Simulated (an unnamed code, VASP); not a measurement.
# NbRu: VASP beside the unnamed code

```
Nb Ru
1.0
     3.00000    0.00000    0.00000
     0.00000    3.00000    0.00000
     0.00000    0.00000    3.38000
Nb Ru
1 1
Direct
  0.00000 0.00000 0.00000
  0.50000 0.50000 0.50000
```

Alike in both runs: task single point; functional PBE; k mesh 11 × 11 × 10; occupations fermi-dirac, width 0.05 eV; non-collinear spin, spin-orbit coupling.

|  | VASP | unnamed code |
| --- | --- | --- |
| version | VASP 6.6.1 | unnamed code |
| potentials or method | VASP PAW PBE potentials, release 64 (Nb_sv, Ru_pv), cutoff 520 eV | all-electron LAPW |

|  | VASP | unnamed code | unnamed code less VASP |
| --- | --- | --- | --- |
| pressure (GPa) | 12.8 | 13.0 | +0.26 |
| largest component of the traceless stress (GPa) | 0.34 | 0.36 | +0.017 |
| net moment per atom (μB) | 0.00 | 0.00 | 0.000 |

The unnamed code ran all-electron here, so the differences hold the error of VASP's frozen core and of both bases.
